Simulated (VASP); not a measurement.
# NiTe2 (Melonite) with PBEsol + U: from relaxation to properties

What structure and properties does PBEsol + U give NiTe2 (Melonite), and how near are they to the measured ones? The steps: magnetic order: ferromagnetic, magnetic order: antiferromagnetic, q = (0, 0, 1/2), magnetic order: antiferromagnetic, q = (1/2, 1/2, 1/2), magnetic order: antiferromagnetic, q = (1/2, 1/2, 0), the orders side by side, relaxing cell and atoms (PBEsol + U), second relaxation, density, ELF and potential (PBEsol + U), band structure (PBEsol + U), total and projected DOS (PBEsol + U), zone-centre phonons (PBEsol + U) and bands along the symmetry lines (PBEsol + U + SOC). The start is a cell from a database of measured crystal structures.

Method: PBEsol, DFT+U (Ni d 5 eV), spin-polarised from a ferromagnetic start (one magnetic atom a cell); plane waves and PAW (Ni, Te), in the first sound run; inputs show where later runs differ, in VASP 6.6.1.

**Measured values to reproduce.**

“Topological Type-II Dirac Fermions Approaching the Fermi Level in a Transition Metal Dichalcogenide NiTe2” (2018, arxiv:1808.07610) reports for NiTe2, CdI2-type trigonal (1T), by powder XRD, Rietveld (crystals grown from Te solution, 300 K): lattice constant a (a from Rietveld refinement) 3.855 ± 0.0009 Å; Raman mode (Eg (tentative assignment)) about 76 cm⁻¹ [tentative assignment: paper says the peak is probably the Eg mode].

The database entry behind the starting cell differs from later determinations by our own check (c about 0.7 % long), so it need not match the best structure at ambient conditions.

### 1. Set-up

Symmetry: P-3m1, No. 164, trigonal system. The conventional cell has a = 3.861 Å, b = 3.861 Å, c = 5.297 Å, α = 90.00°, β = 90.00°, γ = 120.00°. Nearest to Ni lie 6 Te at 2.59 Å. Nearest to Te lie 3 Ni at 2.59 Å. Farther neighbours and most contacts between anions are not listed.

### 2. Magnetic order: ferromagnetic

The properties of a magnet depend on its order, so a few collinear patterns are compared first on the cell as listed, beginning with all moments parallel. PBEsol restores the gradient expansion of exchange and is tuned for the cells of solids. A Hubbard U penalises fractional filling of the localised shell, which semilocal functionals favour.

Contents of INCAR:

```
SYSTEM = NiTe2
PREC = Accurate
ENCUT = 400
EDIFF = 1E-06
NELM = 100
ISMEAR = 0
SIGMA = 0.05
LREAL = .FALSE.
ALGO = Normal
GGA = PS
NBANDS = 19
ISPIN = 2
MAGMOM = 1 0 0
LDAU = .TRUE.
LDAUTYPE = 2
LDAUL = 2 -1
LDAUU = 5 0
LDAUJ = 0 0
LDAUPRINT = 1
LASPH = .TRUE.
LMAXMIX = 4
LORBIT = 11
LWAVE = .FALSE.
LCHARG = .FALSE.
KPAR = 8
ISIF = 2
```

Contents of POSCAR:

```
NiTe2
1.0
    3.8610000000      0.0000000000      0.0000000000
   -1.9305000000      3.3437240840      0.0000000000
    0.0000000000      0.0000000000      5.2970000000
Ni Te
1 2
Direct
    0.0000000000      0.0000000000      0.0000000000
    0.3333333333      0.6666666667      0.2500000000
    0.6666666667      0.3333333333      0.7500000000
```

Contents of KPOINTS:

```
Automatic mesh
0
Gamma
7 7 4
0 0 0
```

PAW data sets: Ni and Te (PBE family, release 64).

Run with:

```sh
$ mpirun -np 8 vasp_std
```

Log:

```text
[banner, memory and clock lines left out]
running    8 mpi-ranks, on    1 nodes
 distrk:  each k-point on    1 cores,    8 groups
 distr:  one band on    1 cores,    1 groups

 POSCAR found type information on POSCAR NiTe
 POSCAR found :  2 types and       3 ions
|                                                                             |
|           W    W    AA    RRRRR   N    N  II  N    N   GGGG   !!!           |
|           W    W   A  A   R    R  NN   N  II  NN   N  G    G  !!!           |
|           W    W  A    A  R    R  N N  N  II  N N  N  G       !!!           |
|           W WW W  AAAAAA  RRRRR   N  N N  II  N  N N  G  GGG   !            |
|           WW  WW  A    A  R   R   N   NN  II  N   NN  G    G                |
|           W    W  A    A  R    R  N    N  II  N    N   GGGG   !!!           |
|                                                                             |
|     For optimal performance we recommend to set                             |
|       NCORE = 2 up to number-of-cores-per-socket                            |
|     NCORE specifies how many cores store one orbital (NPAR=cpu/NCORE).      |
|     This setting can greatly improve the performance of VASP for DFT.       |
|     The default, NCORE=1 might be grossly inefficient on modern             |
|     multi-core architectures or massively parallel machines. Do your        |
|     Unfortunately you need to use the default for GW and RPA                |
|     calculations (for HF NCORE is supported but not extensively tested      |
|     yet).                                                                   |
|                                                                             |

|                                                                             |
|               ----> ADVICE to this user running VASP <----                  |
|                                                                             |
|     You enforced a specific xc type in the INCAR file but a different       |
|     [... a line on the potential file left out ...]
|     I HOPE YOU KNOW WHAT YOU ARE DOING!                                     |
|                                                                             |

 LDA part: xc-table for (Slater+PW92), standard interpolation
 POSCAR, INCAR and KPOINTS ok, starting setup
 FFT: planning ... GRIDC
 FFT: planning ... GRID_SOFT
 FFT: planning ... GRID
 WAVECAR not read
 entering main loop
       N       E                     dE             d eps       ncg     rms          rms(c)
DAV:   1     0.102903827588E+03    0.10290E+03   -0.75585E+03  2144   0.852E+02
DAV:   2    -0.395336443734E+01   -0.10686E+03   -0.10241E+03  2261   0.200E+02
DAV:   3    -0.109577694711E+02   -0.70044E+01   -0.68963E+01  2565   0.612E+01
DAV:   4    -0.111017819970E+02   -0.14401E+00   -0.14335E+00  2667   0.828E+00
DAV:   5    -0.111051239502E+02   -0.33420E-02   -0.33416E-02  2524   0.129E+00    0.117E+01
DAV:   6    -0.116069090740E+02   -0.50179E+00   -0.51831E+00  2370   0.422E+01    0.953E+00
DAV:   7    -0.110288251751E+02    0.57808E+00   -0.29775E+00  2612   0.391E+01    0.502E+00
DAV:   8    -0.109994937029E+02    0.29331E-01   -0.40292E-01  2454   0.941E+00    0.157E+00
DAV:   9    -0.110124931779E+02   -0.12999E-01   -0.34161E-02  2862   0.181E+00    0.884E-01
DAV:  10    -0.110151541643E+02   -0.26610E-02   -0.14243E-02  3134   0.154E+00    0.354E-01
DAV:  11    -0.110157868917E+02   -0.63273E-03   -0.53666E-03  3268   0.710E-01    0.110E-01
DAV:  12    -0.110158868043E+02   -0.99913E-04   -0.44317E-04  2674   0.188E-01    0.941E-02
DAV:  13    -0.110159037330E+02   -0.16929E-04   -0.42304E-05  3145   0.801E-02    0.501E-02
DAV:  14    -0.110159484842E+02   -0.44751E-04   -0.22271E-04  3478   0.189E-01    0.230E-02
DAV:  15    -0.110159617991E+02   -0.13315E-04   -0.97782E-05  3317   0.112E-01    0.759E-03
DAV:  16    -0.110159637544E+02   -0.19553E-05   -0.65258E-06  2318   0.184E-02    0.401E-03
DAV:  17    -0.110159640244E+02   -0.26997E-06   -0.60111E-07  1184   0.867E-03
   1 F= -.11015964E+02 E0= -.11015495E+02  d E =-.937136E-03  mag=     0.0000
```

Wall time 32 s (8 MPI ranks of AMD EPYC 7R43, shared host); peak memory 1.6 GiB; 3.2 min of CPU time.

Lines that name or quote the potential files are left out of all logs, and their timing lines are given in words.

Parts of OUTCAR (step 2):

```text
ion  position               nearest neighbor table
   1  0.000  0.000  0.000-   2 2.59   3 2.59   2 2.59   3 2.59   3 2.59   2 2.59
   2  0.333  0.667  0.250-   1 2.59   1 2.59   1 2.59   3 3.46   3 3.46   3 3.46   3 3.46   3 3.46
                             3 3.46
   3  0.667  0.333  0.750-   1 2.59   1 2.59   1 2.59   2 3.46   2 3.46   2 3.46   2 3.46   2 3.46
                             2 3.46

  LATTYP: Found a hexagonal cell.
 ALAT       =     3.8610000000
 C/A-ratio  =     1.3719243719

 Subroutine GETGRP returns: Found 12 space group operations
 (whereof 12 operations were pure point group operations)

The static configuration has the point symmetry D_3d.

 Found     28 irreducible k-points:

   k-points           NKPTS =     28   k-points in BZ     NKDIM =     28   number of bands    NBANDS=     19

   dimension x,y,z NGX =    28 NGY =   28 NGZ =   36
   dimension x,y,z NGXF=    56 NGYF=   56 NGZF=   72

   ENCUT  =  400.0 eV  29.40 Ry    5.42 a.u.   6.30  6.30  8.64*2*pi/ulx,y,z

   NELECT =      22.0000    total number of electrons

 k-points in reciprocal lattice and weights: Automatic mesh
   0.00000000  0.00000000  0.00000000       0.005
   0.14285714  0.00000000  0.00000000       0.031
   0.28571429  0.00000000  0.00000000       0.031
   0.42857143  0.00000000  0.00000000       0.031
   0.14285714  0.14285714  0.00000000       0.031
   0.28571429  0.14285714  0.00000000       0.061
   0.42857143  0.14285714  0.00000000       0.031
   0.28571429  0.28571429  0.00000000       0.031
   0.00000000  0.00000000  0.25000000       0.010
[...]
0.42857143  0.14285714  0.50000000       0.031
   0.28571429  0.28571429  0.50000000       0.031

atom =   1  type =  1  l = 2

 onsite density matrix

spin component  1

  0.8745 -0.0000 -0.0000  0.0796 -0.0000
 -0.0000  0.8249 -0.0000  0.0000  0.0796
 -0.0000 -0.0000  0.9299 -0.0000 -0.0000
  0.0796  0.0000 -0.0000  0.8249  0.0000
 -0.0000  0.0796 -0.0000  0.0000  0.8745

spin component  2

  0.8745 -0.0000 -0.0000  0.0797 -0.0000
 -0.0000  0.8248 -0.0000  0.0000  0.0797
 -0.0000 -0.0000  0.9299 -0.0000 -0.0000
  0.0797  0.0000 -0.0000  0.8248  0.0000
 -0.0000  0.0797 -0.0000  0.0000  0.8745

 occupancies and eigenvectors

  o =  0.7661  v =  0.0000  0.0000  0.0000  0.0000  0.0000  0.0000  0.8055 -0.0000 -0.0000 -0.5926      0.0000  0.0000  0.0000  0.0000  0.0000  0.0000  0.0000  0.0000  0.0000  0.0000
  o =  0.7661  v =  0.0000  0.0000  0.0000  0.0000  0.0000  0.5926  0.0000  0.0000 -0.8055  0.0000      0.0000  0.0000  0.0000  0.0000  0.0000  0.0000  0.0000  0.0000  0.0000  0.0000
  o =  0.7663  v = -0.0000  0.8055 -0.0000  0.0000 -0.5926  0.0000  0.0000  0.0000  0.0000  0.0000      0.0000  0.0000  0.0000  0.0000  0.0000  0.0000  0.0000  0.0000  0.0000  0.0000
  o =  0.7663  v = -0.5926 -0.0000  0.0000  0.8055  0.0000  0.0000  0.0000  0.0000  0.0000  0.0000      0.0000  0.0000  0.0000  0.0000  0.0000  0.0000  0.0000  0.0000  0.0000  0.0000
  o =  0.9299  v = -0.0000 -0.0000 -1.0000 -0.0000 -0.0000  0.0000  0.0000  0.0000  0.0000  0.0000      0.0000  0.0000  0.0000  0.0000  0.0000  0.0000  0.0000  0.0000  0.0000  0.0000
  o =  0.9299  v =  0.0000  0.0000  0.0000  0.0000  0.0000  0.0000 -0.0000 -1.0000 -0.0000 -0.0000      0.0000  0.0000  0.0000  0.0000  0.0000  0.0000  0.0000  0.0000  0.0000  0.0000
  o =  0.9331  v = -0.0000 -0.5926  0.0000 -0.0000 -0.8055  0.0000  0.0000  0.0000  0.0000  0.0000      0.0000  0.0000  0.0000  0.0000  0.0000  0.0000  0.0000  0.0000  0.0000  0.0000
  o =  0.9331  v =  0.8055 -0.0000  0.0000  0.5926 -0.0000  0.0000  0.0000  0.0000  0.0000  0.0000      0.0000  0.0000  0.0000  0.0000  0.0000  0.0000  0.0000  0.0000  0.0000  0.0000
  o =  0.9331  v =  0.0000  0.0000  0.0000  0.0000  0.0000  0.0000  0.5926 -0.0000  0.0000  0.8055      0.0000  0.0000  0.0000  0.0000  0.0000  0.0000  0.0000  0.0000  0.0000  0.0000
  o =  0.9331  v =  0.0000  0.0000  0.0000  0.0000  0.0000 -0.8055  0.0000  0.0000 -0.5926  0.0000      0.0000  0.0000  0.0000  0.0000  0.0000  0.0000  0.0000  0.0000  0.0000  0.0000

 average (electrostatic) potential at core
       1 -82.3083       2 -86.8700       3 -86.8700

 E-fermi :   7.7662

 spin component 1
 k-point     1 :       0.0000    0.0000    0.0000
  band No.  band energies     occupation
    ...
      4       3.9579      1.00000
      5       3.9579      1.00000
      6       4.9635      1.00000
      7       4.9635      1.00000
      8       5.3713      1.00000
      9       8.2375      0.00000
     10       8.2375      0.00000
     11       8.6803      0.00000
     12       8.6803      0.00000
     13      10.1606      0.00000
    ...

 k-point     2 :       0.1429    0.0000    0.0000
  band No.  band energies     occupation
    ...
      6       4.8936      1.00000
      7       4.9176      1.00000
      8       5.3043      1.00000
      9       6.5410      1.00000
     10       7.2664      1.00000
     11       8.1933      0.00000
     12       9.3756      0.00000
     13       9.8721      0.00000
     14      12.4425      0.00000
     15      13.5909      0.00000
    ...

 k-point     3 :       0.2857    0.0000    0.0000
  band No.  band energies     occupation
    ...
      7       4.7439      1.00000
      8       5.0366      1.00000
      9       5.4661      1.00000
     10       6.1949      1.00000
     11       6.8808      1.00000
     12       8.9016      0.00000
     13       9.7281      0.00000
     14      11.6110      0.00000
     15      14.2657      0.00000
     16      14.4093      0.00000
    ...

 k-point     4 :       0.4286    0.0000    0.0000
  band No.  band energies     occupation
    ...
      7       4.7367      1.00000
      8       4.7676      1.00000
      9       5.1650      1.00000
     10       5.3503      1.00000
     11       5.8557      1.00000
     12       7.8546      0.00623
     13       9.7919      0.00000
     14      11.0979      0.00000
     15      13.7360      0.00000
     16      13.7943      0.00000
    ...

 k-point     5 :       0.1429    0.1429    0.0000
  band No.  band energies     occupation
    ...
      6       4.5199      1.00000
      7       4.9266      1.00000
      8       5.0905      1.00000
      9       5.6519      1.00000
     10       5.8795      1.00000
     11       8.3737      0.00000
     12       8.5374      0.00000
     13       9.4376      0.00000
     14      12.7604      0.00000
     15      13.2888      0.00000
    ...

 k-point     6 :       0.2857    0.1429    0.0000
  band No.  band energies     occupation
    ...
      7       4.8372      1.00000
      8       5.0339      1.00000
      9       5.1936      1.00000
     10       5.3059      1.00000
     11       6.9626      1.00000
     12       8.0868      0.00000
     13       8.8626      0.00000
     14      11.9906      0.00000
     15      12.7749      0.00000
     16      14.9679      0.00000
    ...

  Total       -2.3275409     -2.3275409     -2.0599174      0.0000000      0.0000000     -0.0000000
  in kB      -54.5315305    -54.5315305    -48.2614287      0.0000000      0.0000000     -0.0000000
  external PRESSURE =     -52.4414966 kB  Pullay stress =       0.0000000 kB

  energy-cutoff  :      400.00
  volume of cell :       68.38
      direct lattice vectors                 reciprocal lattice vectors
     3.861000000  0.000000000  0.000000000     0.259000259  0.149533869  0.000000000
    -1.930500000  3.343724084  0.000000000     0.000000000  0.299067739  0.000000000
     0.000000000  0.000000000  5.297000000     0.000000000  0.000000000  0.188786105

 POSITION                                       TOTAL-FORCE (eV/Angst)
 -----------------------------------------------------------------------------------
      0.00000      0.00000      0.00000        -0.000000      0.000000      0.000000
     -0.00000      2.22915      1.32425        -0.000000      0.000000     -0.404037
      1.93050      1.11457      3.97275         0.000000     -0.000000      0.404037
 -----------------------------------------------------------------------------------
    total drift:                               -0.000000     -0.000000     -0.000000

  FREE ENERGIE OF THE ION-ELECTRON SYSTEM (eV)
  ---------------------------------------------------
  free  energy   TOTEN  =       -11.0159640244 eV

  energy  without entropy=      -11.0150268883  energy(sigma->0) =      -11.01549546

 total charge
# of ion       s       p       d       tot
------------------------------------------
    1        0.412   0.462   8.625   9.499
    2        1.405   1.839   0.056   3.301
    3        1.405   1.839   0.056   3.301
--------------------------------------------------
tot          3.223   4.140   8.738  16.100

 magnetization (x)
# of ion       s       p       d       tot
------------------------------------------
    1        0.000  -0.000   0.000   0.000
    2       -0.000  -0.000  -0.000  -0.000
    3       -0.000  -0.000  -0.000  -0.000
--------------------------------------------------
tot         -0.000  -0.000   0.000   0.000

[... 6 further parts left out ...]
```

The k-mesh is coarse for a metal. A U on the itinerant d states of such a compound is hard to justify; it moves the bands at the Fermi level. The PAW data sets were made with PBE, which is usual practice but a small mismatch for other functionals. At this level the cell is under a tension of 5.2 GPa, so at these settings it is away from equilibrium.

This step gave:

```yaml
scf_cycles: 17
electrons: 22
bands: 19
irreducible_k_points: 28
symmetry_operations: 12
free_energy_toten: -11.02 eV
energy_at_zero_smearing: -11.02 eV
fermi_energy: 7.766 eV
pressure: -5.244 GPa
metallic: yes
```

The spin moment in the PAW sphere vanishes on all atoms.

Force by atom:

```
atom  x (eV/Å)  y (eV/Å)  z (eV/Å)   size
 Ni1     0.000     0.000     0.000  0.000
 Te2     0.000     0.000    -0.404  0.404
 Te3     0.000     0.000     0.404  0.404
```

The moments fall under 0.1 μB, and the mesh shows no gap.

(Continued in part 2 of 11.)

[Lines on the potential files, build, host, timing and source positions are cut from VASP's logs without a mark.]

[Logs are printed without paths, hosts, clocks, repeated set-up lines and the standing remarks that a program may print on its own settings, such as how far it seeks lower states.]

[Hosts, paths, dates, database ids (printed as entryN), source tags and the programs' standing remarks are cut or masked in the printed files.]

[A measured line is paired with the nearest computed mode of its activity, which favours agreement.]

[In band tables of VASP the shares of atoms and orbitals are scaled to a sum of 1 inside the atoms' spheres.]
